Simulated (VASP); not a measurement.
# SrAl2Ge2 in VASP: reference runs

Reference runs on SrAl2Ge2: the cell as given.

Everything below comes from runs of VASP 6.6.1. Logs are shortened: lines on timing, memory, paths and dates and some standing lists are left out, and cuts for length are marked.

**1. The undisturbed crystal**

The cell holds a slab with vacuum, 10 atoms: a = 4.228 Å, b = 4.228 Å, c = 28.091 Å, α = 90.00°, β = 90.00°, γ = 120.00°.

**2. Single point, PBE (the (0 0 1) slab of SrAl2Ge2, cut from the database cell, not relaxed)**

Input file INCAR:

```
SYSTEM = SrAl2Ge2
  PREC = Accurate
  ENCUT = 520
  EDIFF = 1E-7
  ISMEAR = -1
  SIGMA = 0.05
  LREAL = .False.
  LASPH = .True.
  NELM = 60
  ALGO = Normal
  ISIF = 2
  LWAVE = .False.
  LCHARG = .False.
  LDIPOL = .True.
  IDIPOL = 3
  DIPOL = 0.5 0.5 0.500
  GGA = PE
  NBANDS = 55
```

Input file KPOINTS:

```
regular mesh
0
Gamma
  7 7 1
  0 0 0
```

Input file POSCAR:

```
SrAl2Ge2
1.0
    4.2279635190      0.0000000000      0.0000000000
   -2.1139817595      3.6615238137      0.0000000000
    0.0000000000      0.0000000000     28.0905281730
Al Ge Sr
4 4 2
Direct
    0.3333333300      0.6666666600      0.2669939117
    0.6666666700      0.3333333400      0.4670536315
    0.3333333300      0.6666666600      0.5329463685
    0.6666666700      0.3333333400      0.7330060883
    0.6666666700      0.3333333400      0.2941399795
    0.3333333300      0.6666666600      0.4399075637
    0.6666666700      0.3333333400      0.5600924363
    0.3333333300      0.6666666600      0.7058600205
    0.0000000000      0.0000000000      0.3670237716
    0.0000000000      0.0000000000      0.6329762284
```

Potentials or basis: VASP PAW PBE potentials, release 64 (Al, Ge_d, Sr_sv).

Launch:

```console
> cat potpaw_PBE.64/Al/POTCAR potpaw_PBE.64/Ge_d/POTCAR potpaw_PBE.64/Sr_sv/POTCAR > POTCAR
> mpirun -np 1 vasp_std > vasp.out
```

OUTCAR:

```text
SYSTEM = SrAl2Ge2
   PREC = Accurate
   ENCUT = 520
   EDIFF = 1E-7
   ISMEAR = -1
   LREAL = .False.
   LASPH = .True.
   NELM = 60
   ISIF = 2
   GGA = PE

 ion  position               nearest neighbor table
   1  0.333  0.667  0.267-   5 2.56   5 2.56   5 2.56   9 3.72   9 3.72   9 3.72
   2  0.667  0.333  0.467-   6 2.56   6 2.56   6 2.56   7 2.61   3 3.06   3 3.06   3 3.06   9 3.72
                             9 3.72   9 3.72
   3  0.333  0.667  0.533-   7 2.56   7 2.56   7 2.56   6 2.61   2 3.06   2 3.06   2 3.06  10 3.72
                            10 3.72  10 3.72
   4  0.667  0.333  0.733-   8 2.56   8 2.56   8 2.56  10 3.72  10 3.72  10 3.72
   5  0.667  0.333  0.294-   1 2.56   1 2.56   1 2.56   9 3.19   9 3.19   9 3.19
   6  0.333  0.667  0.440-   2 2.56   2 2.56   2 2.56   3 2.61   9 3.19   9 3.19   9 3.19
   7  0.667  0.333  0.560-   3 2.56   3 2.56   3 2.56   2 2.61  10 3.19  10 3.19  10 3.19
   8  0.333  0.667  0.706-   4 2.56   4 2.56   4 2.56  10 3.19  10 3.19  10 3.19
   9  0.000  0.000  0.367-   6 3.19   5 3.19   6 3.19   6 3.19   5 3.19   5 3.19   2 3.72   1 3.72
                             2 3.72   2 3.72   1 3.72   1 3.72
  10  0.000  0.000  0.633-   7 3.19   8 3.19   7 3.19   7 3.19   8 3.19   8 3.19   3 3.72   4 3.72
                             3 3.72   3 3.72   4 3.72   4 3.72

  LATTYP: Found a hexagonal cell.
 ALAT       =     4.2279635190
 C/A-ratio  =     6.6439854665

  Lattice vectors:

 A1 = (   4.2279635190,   0.0000000000,   0.0000000000)
 A2 = (  -2.1139817595,   3.6615238137,   0.0000000000)
 A3 = (   0.0000000000,   0.0000000000,  28.0905281730)

Analysis of symmetry for initial positions (statically):
=====================================================================
 Subroutine PRICEL returns:
 Original cell was already a primitive cell.

 Routine SETGRP: Setting up the symmetry group for a
 hexagonal supercell.

 Subroutine GETGRP returns: Found 12 space group operations
 (whereof 12 operations were pure point group operations)
 out of a pool of 24 trial point group operations.

The static configuration has the point symmetry D_3d.

Analysis of symmetry for dynamics (positions and initial velocities):
=====================================================================
 Subroutine PRICEL returns:
 Original cell was already a primitive cell.

 Routine SETGRP: Setting up the symmetry group for a
 hexagonal supercell.

 Subroutine GETGRP returns: Found 12 space group operations
 (whereof 12 operations were pure point group operations)
 out of a pool of 24 trial point group operations.

The dynamic configuration has the point symmetry D_3d.

 Subroutine INISYM returns: Found 12 space group operations
 (whereof 12 operations are pure point group operations),
 and found     1 'primitive' translations

----------------------------------------------------------------------------------------

                                     Primitive cell

  volume of cell :     434.8635

  direct lattice vectors                    reciprocal lattice vectors
     4.227963519  0.000000000  0.000000000     0.236520489  0.136555168  0.000000000
    -2.113981760  3.661523814  0.000000000     0.000000000  0.273110336  0.000000000
     0.000000000  0.000000000 28.090528173     0.000000000  0.000000000  0.035599188

  length of vectors
     4.227963519  4.227963519 28.090528173     0.273110336  0.273110336  0.035599188

  position of ions in fractional coordinates (direct lattice)
     0.333333330  0.666666660  0.266993912
     0.666666670  0.333333340  0.467053632
     0.333333330  0.666666660  0.532946368
     0.666666670  0.333333340  0.733006088
     0.666666670  0.333333340  0.294139980
     0.333333330  0.666666660  0.439907564
     0.666666670  0.333333340  0.560092436
     0.333333330  0.666666660  0.705860020
     0.000000000  0.000000000  0.367023772
     0.000000000  0.000000000  0.632976228

  ion indices of the primitive-cell ions
   primitive index   ion index
                 1           1
                 2           2
                 3           3
                 4           4
                 5           5
                 6           6
                 7           7
                 8           8
                 9           9
                10          10

----------------------------------------------------------------------------------------

 KPOINTS: regular mesh

Automatic generation of k-mesh.
 Grid dimensions read from file:
 generate k-points for:    7    7    1

 Generating k-lattice:

  Cartesian coordinates                     Fractional coordinates (reciprocal lattice)
     0.033788641  0.019507881  0.000000000     0.142857143  0.000000000  0.000000000
     0.000000000  0.039015762  0.000000000     0.000000000  0.142857143  0.000000000
     0.000000000  0.000000000  0.035599188     0.000000000  0.000000000  1.000000000

  Length of vectors
     0.039015762  0.039015762  0.035599188

  Shift w.r.t. Gamma in fractional coordinates (k-lattice)
     0.000000000  0.000000000  0.000000000

 Subroutine IBZKPT returns following result:
 ===========================================

 Found      8 irreducible k-points:

 Following reciprocal coordinates:
            Coordinates               Weight
  0.000000  0.000000  0.000000      1.000000
  0.142857  0.000000  0.000000      6.000000
  0.285714  0.000000  0.000000      6.000000
  0.428571  0.000000  0.000000      6.000000
  0.142857  0.142857  0.000000      6.000000
  0.285714  0.142857  0.000000     12.000000
  0.428571  0.142857  0.000000      6.000000
  0.285714  0.285714  0.000000      6.000000
   k-points           NKPTS =      8   k-points in BZ     NKDIM =      8   number of bands    NBANDS=     55
   number of dos      NEDOS =    301   number of ions     NIONS =     10
   total plane-waves  NPLWV = 215040
   dimension x,y,z NGX =    32 NGY =   32 NGZ =  210
   dimension x,y,z NGXF=    64 NGYF=   64 NGZF=  420
   ions per type =               4   4   2
   NGX,Y,Z   is equivalent  to a cutoff of  12.58, 12.58, 12.43 a.u.
   NGXF,Y,Z  is equivalent  to a cutoff of  25.17, 25.17, 24.86 a.u.
 SYSTEM =  SrAl2Ge2
   PREC   = accura    normal or accurate (medium, high low for compatibility)
   ISTART =      0    job   : 0-new  1-cont  2-samecut
   ICHARG =      2    charge: 1-file 2-atom 10-const
   ISPIN  =      1    spin polarized calculation?
   LNONCOLLINEAR =      F non collinear calculations
   LSORBIT =      F    spin-orbit coupling
   LASPH  =      T    aspherical Exc in radial PAW
   ENCUT  =  520.0 eV  38.22 Ry    6.18 a.u.   7.86  7.86 52.23*2*pi/ulx,y,z
   NELM   =     60;   NELMIN=  2; NELMDL= -5     # of ELM steps
   EDIFF  = 0.1E-06   stopping-criterion for ELM
   LREAL  =      F    real-space projection
   EDIFFG = 0.1E-05   stopping-criterion for IOM
   NSW    =      0    number of steps for IOM
   IBRION =     -1    ionic relax: 0-MD 1-quasi-New 2-CG
   NFREE  =      0    steps in history (QN), initial steepest desc. (CG)
   ISIF   =      2    stress and relaxation
   ISYM   =      2    0-nonsym 1-usesym 2-fastsym
   POTIM  = 0.5000    time-step for ionic-motion
   TEBEG  =    0.0;   TEEND  =   0.0 temperature during run
   PSTRESS=    0.0 pullay stress
   NELECT =      88.0000    total number of electrons
   NUPDOWN=      -1.0000    fix difference up-down
   EMIN   =  10.00;   EMAX   =-10.00  energy-range for DOS
   EFERMI =   0.00;   METHOD = LEGACY
   ISMEAR =    -1;   SIGMA  =   0.05  broadening in eV -4-tet -1-fermi 0-gaus
   EFERMI_NEDOS =   21; number of points for ismear=-14 and -15
   IALGO  =     38    algorithm
   IMIX   =      4    mixing-type and parameters
     AMIX     =   0.40;   BMIX     =  1.00
     AMIX_MAG =   1.60;   BMIX_MAG =  1.00
  volume/ion in A,a.u.               =      43.49       293.46
  Fermi-wavevector in a.u.,A,eV,Ry     =   0.961136  1.816283 12.568816  0.923782
  Thomas-Fermi vector in A             =   2.090481
   LORBIT       =      0    0 simple, 1 ext, 2 COOP (PROOUT), +10 PAW based schemes
   GGA     = PE    functional components
   LHFCALC =     F    Hartree Fock is set to
   AEXX    =    0.0000 exact exchange contribution
   IVDW    =     0    specifies the selected vdW correction
   LEPSILON=     F    determine dielectric tensor
   LRPA    =     F    only Hartree local field effects (RPA)
 non-spin polarized calculation
  energy-cutoff  :      520.00
  volume of cell :      434.86
 maximum number of plane-waves:     11748
 NGX is ok and might be reduce to    32
   NGX = 15   NGY = 15   NGZ =105

 dipolmoment           0.000000      0.000000      0.000000 electrons x Angstroem

 number of electron      87.9999989 magnetization

 dipolmoment           0.000000      0.000000     -0.000000 electrons x Angstroem

 Free energy of the ion-electron system (eV)
  ---------------------------------------------------
  ext. energy  EPLUGINS =         0.00000000
  ---------------------------------------------------
  free energy    TOTEN  =       -38.45917976 eV

  energy without entropy =      -38.44518224  energy(sigma->0) =      -38.45218100

 E-fermi :   0.8681     XC(G=0):  -5.7154

 val. band max:        0.7582224190   @ k =   0.0000   0.0000   0.0000
 cond. band min:       0.9085396842   @ k =   0.4286   0.0000   0.0000
 fundamental gap:      0.1503172651
 Fermi energy:         0.8681285083

 k-point     1 :       0.0000    0.0000    0.0000
  band No.  band energies     occupation
      1     -34.6081      2.00000
      2     -34.6081      2.00000
      3     -23.0548      2.00000
      4     -23.0548      2.00000
      5     -23.0525      2.00000
      6     -23.0525      2.00000
[... 47 lines left out ...]
     54       3.4985      0.00000
[... 405 lines left out ...]
     54       4.8385      0.00000
     55       5.2148      0.00000

------------------------ aborting loop because EDIFF is reached ----------------------------------------

 vacuum level on the upper side and lower side of the slab       (xc-potential included)        -0.074        -0.074

  FORCE on cell =-STRESS in cart. coord.  units (eV):
  Direction    XX          YY          ZZ          XY          YZ          ZX
  --------------------------------------------------------------------------------------
  -------------------------------------------------------------------------------------
  Total        0.7627325      0.7627325     -0.0206546      0.0000000      0.0000000      0.0000000
  in kB        2.8101523      2.8101523     -0.0760983      0.0000000      0.0000000      0.0000000
  external PRESSURE =       1.8480688 kB  Pullay stress =       0.0000000 kB

 VOLUME and BASIS-vectors are now :
 -----------------------------------------------------------------------------
  energy-cutoff  :      520.00
  volume of cell :      434.86
      direct lattice vectors                 reciprocal lattice vectors
     4.227963519  0.000000000  0.000000000     0.236520489  0.136555168  0.000000000
    -2.113981760  3.661523814  0.000000000     0.000000000  0.273110336  0.000000000
     0.000000000  0.000000000 28.090528173     0.000000000  0.000000000  0.035599188

 POSITION                                       TOTAL-FORCE (eV/Angst)
 -----------------------------------------------------------------------------------
      0.00000      2.44102      7.50000         0.000000     -0.000000      0.901221
      2.11398      1.22051     13.11978        -0.000000     -0.000000     -0.046773
      0.00000      2.44102     14.97074         0.000000     -0.000000      0.046773
      2.11398      1.22051     20.59053        -0.000000     -0.000000     -0.901221
      2.11398      1.22051      8.26255         0.000000      0.000000     -1.057052
      0.00000      2.44102     12.35724        -0.000000     -0.000000     -0.171741
      2.11398      1.22051     15.73329         0.000000      0.000000      0.171741
      0.00000      2.44102     19.82798        -0.000000     -0.000000      1.057052
      0.00000      0.00000     10.30989         0.000000     -0.000000      0.143464
      0.00000      0.00000     17.78064         0.000000     -0.000000     -0.143464
 -----------------------------------------------------------------------------------
    total drift:                                0.000000      0.000000     -0.000000

  FREE ENERGIE OF THE ION-ELECTRON SYSTEM (eV)
  ---------------------------------------------------
  free  energy   TOTEN  =       -38.4591797608 eV

  energy  without entropy=      -38.4451822388  energy(sigma->0) =      -38.45218100

 vacuum level on the upper side and lower side of the slab         4.560         4.560
```

It took 5.1 min on 1 thread of Intel Xeon Platinum 8488C (Sapphire Rapids), shared host; peak memory 0.59 GiB.

What came out:

- Free energy: -38.4592 eV
- Largest force: 1.057 eV/Å
- Band gap on the k mesh: none (metal or under the smearing width)

Forces on the atoms (eV/Å):
```
Al   0.000  0.000  0.901
Al   0.000  0.000 -0.047
Al   0.000  0.000  0.047
Al   0.000  0.000 -0.901
Ge   0.000  0.000 -1.057
Ge   0.000  0.000 -0.172
Ge   0.000  0.000  0.172
Ge   0.000  0.000  1.057
Sr   0.000  0.000  0.143
Sr   0.000  0.000 -0.143
```
